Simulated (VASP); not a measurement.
# Zn3P (Pm-3m) in VASP: further runs, part 2 of 2

VASP 6.6.1. The steps go on from the part before.

### Step 5. Single point, PBE

File run.py:

```python
from ase.calculators.vasp import Vasp
from ase.dft.bandgap import bandgap
from ase.spacegroup import crystal

atoms = crystal(
    ['Zn', 'P'],
    basis=[[0.5, 0.5, 0.0], [0.0, 0.0, 0.0]],
    spacegroup=221,
    setting=1,
    cellpar=[3.975518, 3.975518, 3.975518, 90.0, 90.0, 90.0],
    primitive_cell=True,
)
calc = Vasp(
    directory='calc',
    xc='pbe',
    pp='PBE',
    setups='recommended',
    prec='Accurate',
    encut=520,
    ediff=1e-07,
    ismear=0,
    sigma=0.05,
    lreal=False,
    lasph=True,
    nelm=100,
    algo='Normal',
    isif=2,
    lwave=False,
    lcharg=False,
    kpts=[7, 7, 7],
    gamma=True,
)
atoms.calc = calc

print('energy (eV):', atoms.get_potential_energy())
print('free energy (eV):', atoms.get_potential_energy(force_consistent=True))
print('forces (eV/A):')
print(atoms.get_forces())
print('stress (eV/A^3, Voigt):', atoms.get_stress())
print('Fermi level (eV):', calc.get_fermi_level())
gap, top, bottom = bandgap(calc)
print('band gap (eV):', gap, 'from (spin, k, band)', top, 'to', bottom)
```

Potentials or basis: VASP PAW PBE potentials, release 64 (Zn, P).

The run is started by

```bash
python run.py
```

Output:

```text
energy (eV): -7.98929211
free energy (eV): -7.99139372
forces (eV/A):
[[0. 0. 0.]
 [0. 0. 0.]
 [0. 0. 0.]
 [0. 0. 0.]]
stress (eV/A^3, Voigt): [ 0.00444564  0.00444564  0.00444564 -0.         -0.         -0.        ]
Fermi level (eV): 4.60951373
band gap (eV): 0.0 from (spin, k, band) (None, None, None) to (None, None, None)
```

OUTCAR:

```text
ENCUT = 520.000000
   EDIFF = 1.00e-07
   GGA = PE
   PREC = Accurate
   ISIF = 2
   ISMEAR = 0
   NELM = 100
   LASPH = .TRUE.
   LREAL = .FALSE.

 ion  position               nearest neighbor table
   1  0.500  0.500  0.000-   2 2.81   3 2.81   4 2.81   2 2.81   3 2.81   3 2.81   4 2.81   3 2.81
                             2 2.81   4 2.81   2 2.81   4 2.81
   2  0.000  0.500  0.500-   1 2.81   3 2.81   4 2.81   1 2.81   4 2.81   3 2.81   4 2.81   4 2.81
                             1 2.81   3 2.81   1 2.81   3 2.81
   3  0.500  0.000  0.500-   1 2.81   2 2.81   4 2.81   1 2.81   4 2.81   1 2.81   2 2.81   1 2.81
                             2 2.81   4 2.81   4 2.81   2 2.81
   4  0.000  0.000  0.000-   1 2.81   2 2.81   3 2.81   2 2.81   3 2.81   1 2.81   2 2.81   2 2.81
                             1 2.81   3 2.81   3 2.81   1 2.81

  LATTYP: Found a simple cubic cell.
 ALAT       =     3.9755180000

  Lattice vectors:

 A1 = (   3.9755180000,   0.0000000000,   0.0000000000)
 A2 = (   0.0000000000,   3.9755180000,   0.0000000000)
 A3 = (   0.0000000000,   0.0000000000,   3.9755180000)

Analysis of symmetry for initial positions (statically):
=====================================================================
[... 176 lines left out ...]
 cond. band min:       4.6114174548   @ k =   0.4286   0.2857   0.1429
 fundamental gap:      0.2468681274
 Fermi energy:         4.6095137342

 k-point     1 :       0.0000    0.0000    0.0000
  band No.  band energies     occupation
      1      -8.2014      2.00000
      2      -3.9488      2.00000
      3      -3.5395      2.00000
      4      -3.5395      2.00000
      5      -3.5395      2.00000
      6      -3.4354      2.00000
[... 529 lines left out ...]
     23       3.6621      2.00000
     24      11.5860      0.00000

------------------------ aborting loop because EDIFF is reached ----------------------------------------

  FORCE on cell =-STRESS in cart. coord.  units (eV):
  Direction    XX          YY          ZZ          XY          YZ          ZX
  --------------------------------------------------------------------------------------
  -------------------------------------------------------------------------------------
  Total       -0.2793288     -0.2793288     -0.2793288      0.0000000     -0.0000000      0.0000000
  in kB       -7.1227065     -7.1227065     -7.1227065      0.0000000     -0.0000000      0.0000000
  external PRESSURE =      -7.1227065 kB  Pullay stress =       0.0000000 kB

 VOLUME and BASIS-vectors are now :
 -----------------------------------------------------------------------------
  energy-cutoff  :      520.00
  volume of cell :       62.83
      direct lattice vectors                 reciprocal lattice vectors
     3.975518000  0.000000000  0.000000000     0.251539548  0.000000000  0.000000000
     0.000000000  3.975518000  0.000000000     0.000000000  0.251539548  0.000000000
     0.000000000  0.000000000  3.975518000     0.000000000  0.000000000  0.251539548

 POSITION                                       TOTAL-FORCE (eV/Angst)
 -----------------------------------------------------------------------------------
      1.98776      1.98776      0.00000         0.000000      0.000000      0.000000
      0.00000      1.98776      1.98776         0.000000      0.000000      0.000000
      1.98776      0.00000      1.98776         0.000000      0.000000      0.000000
      0.00000      0.00000      0.00000         0.000000      0.000000      0.000000
 -----------------------------------------------------------------------------------
    total drift:                                0.000000      0.000000     -0.000000

  FREE ENERGIE OF THE ION-ELECTRON SYSTEM (eV)
  ---------------------------------------------------
  free  energy   TOTEN  =        -7.9913937245 eV

  energy  without entropy=       -7.9871904971  energy(sigma->0) =       -7.98929211
```

INCAR:

```text
ENCUT = 520.000000
SIGMA = 0.050000
EDIFF = 1.00e-07
ALGO = Normal
GGA = PE
PREC = Accurate
ISIF = 2
ISMEAR = 0
NELM = 100
LASPH = .TRUE.
LCHARG = .FALSE.
LWAVE = .FALSE.
LREAL = .FALSE.
```

Run time: 38 s. Hardware: 1 thread of Intel Xeon Platinum 8375C at 2.90GHz (Ice Lake), shared host; peak memory 0.18 GiB.

What came out:

- Free energy: -7.9914 eV
- Pressure: -0.7 GPa
- Band gap on the k mesh: none (metal or under the smearing width)

### Step 6. Electron localisation function, vdW-DF-cx

File INCAR:

```
PREC = Medium ; ENCUT = 200
EDIFF = 1E-6 ; ISMEAR = -4
SIGMA = 0.1 ; LREAL = False
LASPH = True ; NELM = 60
ALGO = Normal ; ISIF = 2
LWAVE = False ; LCHARG = True
GGA = CX ; LUSE_VDW = True
AGGAC = 0.0 ; LELF = True
```

File KPOINTS:

```
Automatic mesh
0
Gamma
  7 7 7
```

File POSCAR:

```
Zn3P
1.0
    3.9755180000      0.0000000000      0.0000000000
    0.0000000000      3.9755180000      0.0000000000
    0.0000000000      0.0000000000      3.9755180000
Zn P
3 1
Direct
    0.5000000000      0.5000000000      0.0000000000
    0.5000000000      0.0000000000      0.5000000000
    0.0000000000      0.5000000000      0.5000000000
    0.0000000000      0.0000000000      0.0000000000
```

Potentials or basis: VASP PAW PBE potentials, release 64 (Zn, P).

The run is started by

```bash
cat potpaw_PBE.64/Zn/POTCAR potpaw_PBE.64/P/POTCAR > POTCAR
mpirun -np 1 vasp_std > vasp.out
```

It took 11 s on 1 thread of Intel Xeon Platinum 8375C at 2.90GHz (Ice Lake), shared host; peak memory 0.2 GiB.

The run converged, but a check on its numbers failed (symmetry, net force, bounds or a known fault of this set-up), so they aren't taken as properties of the crystal.

Caveat: the cutoff lies under the usual one of these potentials, so the numbers hold a large basis-set error; the pressure on the cell as given is tens of GPa; the PAW data sets were made with another functional, which shifts forces and pressure a little.

### Step 7. The reference run

An earlier run on the cell as given: functional PBE; potentials or basis VASP PAW PBE potentials, release 64 (Zn, P); cutoff 520 eV; k mesh 7 × 7 × 7; occupations fermi-dirac, width 0.05 eV; no spin polarisation.

- Pressure: -0.7 GPa
- Band gap on the k mesh: none (metal or under the smearing width)

### Step 8. Summary

| level | potentials or basis | spin | cell | k mesh | smearing | k-point spacing | other keys | gap on the mesh (eV) | pressure (GPa) | moment (μB) |
| --- | --- | --- | --- | --- | --- | --- | --- | --- | --- | --- |
| PBEsol+D3 | VASP PAW PBE potentials, release 64 (Zn, P) | non-collinear, random start | volume scaled by 0.88 | 5 × 5 × 5 | methfessel-paxton 2 0.1 eV | - | ISMEAR = 2; SIGMA = 0.1; NBANDS = 43 | - | 4.0 | 0.29 |
| PW91 | VASP PAW PBE potentials, release 54 (Zn, P) | collinear, ferrimagnetic start | cell strained at random at fixed volume | - | fermi-dirac 0.1 eV | 0.3 | KSPACING = 0.3 | none | -0.4 | 0.00 |
| PBE | VASP PAW PBE potentials, release 64 (Zn, P) | off | as given | 7 × 7 × 7 | gaussian 0.05 eV | - | - | none | -0.7 | - |
| PBE | VASP PAW PBE potentials, release 64 (Zn, P) | off | as given | 7 × 7 × 7 | fermi-dirac 0.05 eV | - | - | none | -0.7 | - |

Alike in all rows: task single point; cutoff (eV) 520.

Caveats: the PAW data sets were made with another functional, which shifts forces and pressure a little (some runs); the bands computed are all filled at some k points, so no gap is given (some runs).

Total energies depend on the potentials used, so only differences within one code and one set of settings carry meaning.
